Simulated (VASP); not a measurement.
# TlS (Pm-3m) in VASP: further runs

The runs below take TlS through single point, with r2SCAN.

Everything below comes from runs of VASP 6.6.1. Logs are shortened: lines on timing, memory, paths and dates and some standing lists are left out, and cuts for length are marked.

## (1) The cell of the first run

The structure is cubic, space group Pm-3m (No. 221). The conventional cell has a = 3.596 Å, b = 3.596 Å, c = 3.596 Å, α = 90.00°, β = 90.00°, γ = 90.00°. Within 4.1 Å of Tl (site symmetry m-3m) lie 8 S at 3.11 Å and 6 Tl at 3.60 Å. Within 4.1 Å of S (site symmetry m-3m) lie 8 Tl at 3.11 Å and 6 S at 3.60 Å.

## (2) Single point, r2SCAN

File POSCAR:

```
TlS
1.0
    3.5956350000      0.0000000000      0.0000000000
    0.0000000000      3.5956350000      0.0000000000
    0.0000000000      0.0000000000      3.5956350000
Tl S
1 1
Direct
    0.5000000000      0.5000000000      0.5000000000
    0.0000000000      0.0000000000      0.0000000000
```

File INCAR.step1:

```
ALGO     = Normal         # electronic algorithm
EDIFF    = 1E-5           # SCF threshold, eV
ENCUT    = 550            # plane-wave cutoff, eV
GGA      = PE             # functional
GGA_COMPAT= F            
ISMEAR   = -1             # smearing method
LASPH    = T              # aspherical terms in the spheres
LCHARG   = F              # write CHGCAR
LREAL    = F              # projectors in reciprocal space
LWAVE    = T              # write WAVECAR
NBANDS   = 16             # bands
NELM     = 120            # most SCF steps
PREC     = Accurate       # precision mode
SIGMA    = 0.3            # smearing width, eV
```

File INCAR.step2:

```
ALGO     = Normal         # electronic algorithm
EDIFF    = 1E-6           # SCF threshold, eV
ENCUT    = 550            # plane-wave cutoff, eV
GGA_COMPAT= F            
ISIF     = 2              # what is computed and relaxed
ISMEAR   = -1             # smearing method
ISTART   = 1            
LASPH    = T              # aspherical terms in the spheres
LCHARG   = F              # write CHGCAR
LMIXTAU  = T            
LREAL    = F              # projectors in reciprocal space
LWAVE    = F              # write WAVECAR
METAGGA  = R2SCAN         # meta-GGA
NBANDS   = 16             # bands
NELM     = 120            # most SCF steps
PREC     = Accurate       # precision mode
SIGMA    = 0.3            # smearing width, eV
```

File KPOINTS:

```
k-points
0
Gamma
  3 3 3
```

Potentials or basis: VASP PAW PBE potentials, release 64 (Tl_d, S).

On the command line:

```sh
$ cat potpaw_PBE.64/Tl_d/POTCAR potpaw_PBE.64/S/POTCAR > POTCAR
$ cp INCAR.step1 INCAR
$ mpirun -np 1 vasp_std > vasp.out
$ cp INCAR.step2 INCAR
$ mpirun -np 1 vasp_std > vasp.out
```

OUTCAR:

```text
EDIFF = 1E-6
   ENCUT = 550
   ISIF = 2
   ISMEAR = -1
   ISTART = 1
   LASPH = T
   LREAL = F
   METAGGA = R2SCAN
   NELM = 120
   PREC = Accurate

 ion  position               nearest neighbor table
   1  0.500  0.500  0.500-   2 3.11   2 3.11   2 3.11   2 3.11   2 3.11   2 3.11   2 3.11   2 3.11

   2  0.000  0.000  0.000-   1 3.11   1 3.11   1 3.11   1 3.11   1 3.11   1 3.11   1 3.11   1 3.11

  LATTYP: Found a simple cubic cell.
 ALAT       =     3.5956350000

  Lattice vectors:

 A1 = (   3.5956350000,   0.0000000000,   0.0000000000)
 A2 = (   0.0000000000,   3.5956350000,   0.0000000000)
 A3 = (   0.0000000000,   0.0000000000,   3.5956350000)

Analysis of symmetry for initial positions (statically):
=====================================================================
 Subroutine PRICEL returns:
 Original cell was already a primitive cell.

 Routine SETGRP: Setting up the symmetry group for a
 simple cubic supercell.

 Subroutine GETGRP returns: Found 48 space group operations
 (whereof 48 operations were pure point group operations)
 out of a pool of 48 trial point group operations.

The static configuration has the point symmetry O_h .

Analysis of symmetry for dynamics (positions and initial velocities):
=====================================================================
 Subroutine PRICEL returns:
 Original cell was already a primitive cell.

 Routine SETGRP: Setting up the symmetry group for a
 simple cubic supercell.

 Subroutine GETGRP returns: Found 48 space group operations
 (whereof 48 operations were pure point group operations)
 out of a pool of 48 trial point group operations.

The dynamic configuration has the point symmetry O_h .

 Subroutine INISYM returns: Found 48 space group operations
 (whereof 48 operations are pure point group operations),
 and found     1 'primitive' translations

----------------------------------------------------------------------------------------

                                     Primitive cell

  volume of cell :      46.4865

  direct lattice vectors                    reciprocal lattice vectors
     3.595635000  0.000000000  0.000000000     0.278114992  0.000000000  0.000000000
     0.000000000  3.595635000  0.000000000     0.000000000  0.278114992  0.000000000
     0.000000000  0.000000000  3.595635000     0.000000000  0.000000000  0.278114992

  length of vectors
     3.595635000  3.595635000  3.595635000     0.278114992  0.278114992  0.278114992

  position of ions in fractional coordinates (direct lattice)
     0.500000000  0.500000000  0.500000000
     0.000000000  0.000000000  0.000000000

  ion indices of the primitive-cell ions
   primitive index   ion index
                 1           1
                 2           2

----------------------------------------------------------------------------------------

 KPOINTS: k-points

Automatic generation of k-mesh.
 Grid dimensions read from file:
 generate k-points for:    3    3    3

 Generating k-lattice:

  Cartesian coordinates                     Fractional coordinates (reciprocal lattice)
     0.092704997  0.000000000  0.000000000     0.333333333  0.000000000  0.000000000
     0.000000000  0.092704997  0.000000000     0.000000000  0.333333333  0.000000000
     0.000000000  0.000000000  0.092704997     0.000000000  0.000000000  0.333333333

  Length of vectors
     0.092704997  0.092704997  0.092704997

  Shift w.r.t. Gamma in fractional coordinates (k-lattice)
     0.000000000  0.000000000  0.000000000

 Subroutine IBZKPT returns following result:
 ===========================================

 Found      4 irreducible k-points:

 Following reciprocal coordinates:
            Coordinates               Weight
  0.000000  0.000000  0.000000      1.000000
  0.333333  0.000000  0.000000      6.000000
  0.333333  0.333333  0.000000     12.000000
  0.333333  0.333333  0.333333      8.000000
   k-points           NKPTS =      4   k-points in BZ     NKDIM =      4   number of bands    NBANDS=     16
   number of dos      NEDOS =    301   number of ions     NIONS =      2
   total plane-waves  NPLWV =  21952
   dimension x,y,z NGX =    28 NGY =   28 NGZ =   28
   dimension x,y,z NGXF=    56 NGYF=   56 NGZF=   56
   ions per type =               1   1
   NGX,Y,Z   is equivalent  to a cutoff of  12.95, 12.95, 12.95 a.u.
   NGXF,Y,Z  is equivalent  to a cutoff of  25.89, 25.89, 25.89 a.u.
 SYSTEM =  unknown system
   PREC   = accura    normal or accurate (medium, high low for compatibility)
   ISTART =      1    job   : 0-new  1-cont  2-samecut
   ICHARG =      0    charge: 1-file 2-atom 10-const
   ISPIN  =      1    spin polarized calculation?
   LNONCOLLINEAR =      F non collinear calculations
   LSORBIT =      F    spin-orbit coupling
   LASPH  =      T    aspherical Exc in radial PAW
   ENCUT  =  550.0 eV  40.42 Ry    6.36 a.u.   6.88  6.88  6.88*2*pi/ulx,y,z
   NELM   =    120;   NELMIN=  2; NELMDL=  0     # of ELM steps
   EDIFF  = 0.1E-05   stopping-criterion for ELM
   LREAL  =      F    real-space projection
   EDIFFG = 0.1E-04   stopping-criterion for IOM
   NSW    =      0    number of steps for IOM
   IBRION =     -1    ionic relax: 0-MD 1-quasi-New 2-CG
   NFREE  =      0    steps in history (QN), initial steepest desc. (CG)
   ISIF   =      2    stress and relaxation
   ISYM   =      2    0-nonsym 1-usesym 2-fastsym
   POTIM  = 0.5000    time-step for ionic-motion
   TEBEG  =    0.0;   TEEND  =   0.0 temperature during run
   PSTRESS=    0.0 pullay stress
   NELECT =      19.0000    total number of electrons
   NUPDOWN=      -1.0000    fix difference up-down
   EMIN   =  10.00;   EMAX   =-10.00  energy-range for DOS
   EFERMI =   0.00;   METHOD = LEGACY
   ISMEAR =    -1;   SIGMA  =   0.30  broadening in eV -4-tet -1-fermi 0-gaus
   EFERMI_NEDOS =   21; number of points for ismear=-14 and -15
   IALGO  =     38    algorithm
   IMIX   =      4    mixing-type and parameters
     AMIX     =   0.40;   BMIX     =  1.00
     AMIX_MAG =   1.60;   BMIX_MAG =  1.00
  volume/ion in A,a.u.               =      23.24       156.85
  Fermi-wavevector in a.u.,A,eV,Ry     =   1.214928  2.295880 20.082870  1.476049
  Thomas-Fermi vector in A             =   2.350331
   LORBIT       =      0    0 simple, 1 ext, 2 COOP (PROOUT), +10 PAW based schemes
   METAGGA = R2SCAN    functional components
   LHFCALC =     F    Hartree Fock is set to
   AEXX    =    0.0000 exact exchange contribution
   IVDW    =     0    specifies the selected vdW correction
   LEPSILON=     F    determine dielectric tensor
   LRPA    =     F    only Hartree local field effects (RPA)
 non-spin polarized calculation
  energy-cutoff  :      550.00
  volume of cell :       46.49
 maximum number of plane-waves:      1374
 NGX is ok and might be reduce to    28
   NGX = 13   NGY = 13   NGZ = 13

 number of electron      18.9999995 magnetization

 Free energy of the ion-electron system (eV)
  ---------------------------------------------------
  ext. energy  EPLUGINS =         0.00000000
  ---------------------------------------------------
  free energy    TOTEN  =       -61.13437089 eV

  energy without entropy =      -60.59940419  energy(sigma->0) =      -60.86688754

 E-fermi :   5.1375     XC(G=0): -10.7853

 val. band max:        4.9261004111   @ k =   0.3333   0.3333   0.0000
 cond. band min:       5.5363064403   @ k =   0.3333   0.0000   0.0000
 fundamental gap:      0.6102060292
 Fermi energy:         5.1374548198

 k-point     1 :       0.0000    0.0000    0.0000
  band No.  band energies     occupation
      1      -8.1193      2.00000
      2      -5.8561      2.00000
      3      -5.8561      2.00000
      4      -5.4421      2.00000
      5      -5.4421      2.00000
      6      -5.4421      2.00000
[... 8 lines left out ...]
     15      14.9041      0.00000
     16      19.6004      0.00000

 k-point     2 :       0.3333    0.0000    0.0000
  band No.  band energies     occupation
      1      -7.4582      2.00000
      2      -5.8320      2.00000
      3      -5.6543      2.00000
      4      -5.5623      2.00000
      5      -5.5623      2.00000
      6      -5.4298      2.00000
[... 8 lines left out ...]
     15      17.7713      0.00000
     16      18.3564      0.00000

 k-point     3 :       0.3333    0.3333    0.0000
  band No.  band energies     occupation
      1      -7.2862      2.00000
      2      -5.7344      2.00000
      3      -5.5383      2.00000
      4      -5.5248      2.00000
      5      -5.4672      2.00000
      6      -5.2358      2.00000
[... 8 lines left out ...]
     15      16.9934      0.00000
     16      18.6117      0.00000

 k-point     4 :       0.3333    0.3333    0.3333
  band No.  band energies     occupation
      1      -6.9428      2.00000
      2      -5.7055      2.00000
      3      -5.7055      2.00000
      4      -5.4496      2.00000
      5      -5.4496      2.00000
      6      -5.1702      2.00000
[... 8 lines left out ...]
     15      17.8653      0.00000
     16      17.8653      0.00000

------------------------ aborting loop because EDIFF is reached ----------------------------------------

  FORCE on cell =-STRESS in cart. coord.  units (eV):
  Direction    XX          YY          ZZ          XY          YZ          ZX
  --------------------------------------------------------------------------------------
  -------------------------------------------------------------------------------------
  Total        1.0768372      1.0768372      1.0768372     -0.0000000     -0.0000000      0.0000000
  in kB       37.1136652     37.1136652     37.1136652     -0.0000000     -0.0000000      0.0000000
  external PRESSURE =      37.1136652 kB  Pullay stress =       0.0000000 kB

 VOLUME and BASIS-vectors are now :
 -----------------------------------------------------------------------------
  energy-cutoff  :      550.00
  volume of cell :       46.49
      direct lattice vectors                 reciprocal lattice vectors
     3.595635000  0.000000000  0.000000000     0.278114992  0.000000000  0.000000000
     0.000000000  3.595635000  0.000000000     0.000000000  0.278114992  0.000000000
     0.000000000  0.000000000  3.595635000     0.000000000  0.000000000  0.278114992

 POSITION                                       TOTAL-FORCE (eV/Angst)
 -----------------------------------------------------------------------------------
      1.79782      1.79782      1.79782         0.000000      0.000000      0.000000
      0.00000      0.00000      0.00000         0.000000      0.000000      0.000000
 -----------------------------------------------------------------------------------
    total drift:                                0.000000      0.000000      0.000000

  FREE ENERGIE OF THE ION-ELECTRON SYSTEM (eV)
  ---------------------------------------------------
  free  energy   TOTEN  =       -61.1343708949 eV

  energy  without entropy=      -60.5994041850  energy(sigma->0) =      -60.86688754
```

Run time: 12 s. Hardware: 1 thread of Intel Xeon 6975P-C (Granite Rapids), shared host; peak memory 0.15 GiB.

What came out:

- Free energy: -61.1344 eV
- Pressure: 3.7 GPa
- Band gap on the k mesh: zero (an odd number of electrons rules out a gap without spin polarisation)

Caveat: the k points lie up to 0.58 Å⁻¹ apart, too coarse for converged energies and pressures of a metal; so wide a smearing shifts energies and pressures; the PAW data sets were made with another functional, which shifts forces and pressure a little; spin-orbit coupling is left out, which moves the levels of the heavy elements.

## (3) Single point, r2SCAN

POSCAR is that of step 2.

File INCAR.step1:

```
ALGO = Normal
EDIFF = 1E-5
ENCUT = 550
GGA = PE
GGA_COMPAT = False
ISMEAR = -1
LASPH = True
LCHARG = False
LREAL = False
LWAVE = True
NBANDS = 16
NELM = 120
PREC = Accurate
SIGMA = 0.3
```

File INCAR.step2:

```
ALGO = Normal
EDIFF = 1E-6
ENCUT = 550
GGA_COMPAT = False
ISIF = 2
ISMEAR = -1
ISTART = 1
LASPH = True
LCHARG = False
LMIXTAU = True
LREAL = False
LWAVE = False
METAGGA = R2SCAN
NBANDS = 16
NELM = 120
PREC = Accurate
SIGMA = 0.3
```

File KPOINTS:

```
k-points
0
Gamma
  4 4 4
```

Potentials or basis: VASP PAW PBE potentials, release 64 (Tl_d, S).

On the command line:

```sh
$ cat potpaw_PBE.64/Tl_d/POTCAR potpaw_PBE.64/S/POTCAR > POTCAR
$ cp INCAR.step1 INCAR
$ mpirun -np 1 vasp_std > vasp.out
$ cp INCAR.step2 INCAR
$ mpirun -np 1 vasp_std > vasp.out
```

OUTCAR:

```text
EDIFF = 1E-6
   ENCUT = 550
   ISIF = 2
   ISMEAR = -1
   ISTART = 1
   LASPH = True
   LREAL = False
   METAGGA = R2SCAN
   NELM = 120
   PREC = Accurate

 ion  position               nearest neighbor table
   1  0.500  0.500  0.500-   2 3.11   2 3.11   2 3.11   2 3.11   2 3.11   2 3.11   2 3.11   2 3.11

   2  0.000  0.000  0.000-   1 3.11   1 3.11   1 3.11   1 3.11   1 3.11   1 3.11   1 3.11   1 3.11

  LATTYP: Found a simple cubic cell.
 ALAT       =     3.5956350000

[... 361 lines left out ...]

------------------------ aborting loop because EDIFF is reached ----------------------------------------

  FORCE on cell =-STRESS in cart. coord.  units (eV):
  Direction    XX          YY          ZZ          XY          YZ          ZX
  --------------------------------------------------------------------------------------
  -------------------------------------------------------------------------------------
  Total        0.3783811      0.3783811      0.3783811      0.0000000     -0.0000000      0.0000000
  in kB       13.0410713     13.0410713     13.0410713      0.0000000     -0.0000000      0.0000000
  external PRESSURE =      13.0410713 kB  Pullay stress =       0.0000000 kB

 VOLUME and BASIS-vectors are now :
 -----------------------------------------------------------------------------
  energy-cutoff  :      550.00
  volume of cell :       46.49
      direct lattice vectors                 reciprocal lattice vectors
     3.595635000  0.000000000  0.000000000     0.278114992  0.000000000  0.000000000
     0.000000000  3.595635000  0.000000000     0.000000000  0.278114992  0.000000000
     0.000000000  0.000000000  3.595635000     0.000000000  0.000000000  0.278114992

 POSITION                                       TOTAL-FORCE (eV/Angst)
 -----------------------------------------------------------------------------------
      1.79782      1.79782      1.79782         0.000000      0.000000      0.000000
      0.00000      0.00000      0.00000         0.000000      0.000000      0.000000
 -----------------------------------------------------------------------------------
    total drift:                                0.000000      0.000000      0.000000

  FREE ENERGIE OF THE ION-ELECTRON SYSTEM (eV)
  ---------------------------------------------------
  free  energy   TOTEN  =       -61.3817951024 eV

  energy  without entropy=      -61.0043863243  energy(sigma->0) =      -61.19309071
```

OUTCAR.step1:

```text
EDIFF = 1E-5
   ENCUT = 550
   GGA = PE
   ISMEAR = -1
   LASPH = True
[... 395 lines left out ...]
      1.79782      1.79782      1.79782         0.000000      0.000000      0.000000
      0.00000      0.00000      0.00000         0.000000      0.000000      0.000000
 -----------------------------------------------------------------------------------
    total drift:                                0.000000      0.000000      0.000000

  FREE ENERGIE OF THE ION-ELECTRON SYSTEM (eV)
  ---------------------------------------------------
  free  energy   TOTEN  =        -6.3940704201 eV

  energy  without entropy=       -6.0039887932  energy(sigma->0) =       -6.19902961
```

Wall time 16 s (1 thread of Intel Xeon 6975P-C (Granite Rapids), shared host); peak memory 0.16 GiB.

What came out:

| Item | Value |
| --- | --- |
| Free energy | -61.3818 eV |
| Pressure | 1.3 GPa |
| Band gap on the k mesh | zero (an odd number of electrons rules out a gap without spin polarisation) |

Levels at points of the mesh, in eV from the Fermi level:
| k point | band 6 | band 7 | band 8 | band 9 | band 10 | band 11 | band 12 | band 13 | band 14 | band 15 |
| --- | --- | --- | --- | --- | --- | --- | --- | --- | --- | --- |
| (0.00, 0.00, 0.00) | -10.76 | -4.14 | -1.29 | -1.29 | -1.29 | 7.22 | 7.22 | 9.64 | 9.64 | 9.64 |
| (0.50, 0.00, 0.00) | -10.75 | -6.94 | -0.27 | -0.27 | 1.44 | 2.57 | 6.47 | 6.47 | 7.83 | 12.33 |
| (0.50, 0.50, 0.00) | -10.12 | -4.04 | -3.97 | -3.97 | -0.22 | 6.40 | 6.40 | 8.91 | 9.54 | 11.33 |
| (0.50, 0.50, 0.50) | -10.62 | -2.17 | -2.02 | -2.02 | -2.02 | 1.62 | 1.62 | 1.62 | 16.40 | 16.40 |

Caveat: the k points lie up to 0.44 Å⁻¹ apart, too coarse for converged energies and pressures of a metal; so wide a smearing shifts energies and pressures; the PAW data sets were made with another functional, which shifts forces and pressure a little; spin-orbit coupling is left out, which moves the levels of the heavy elements.
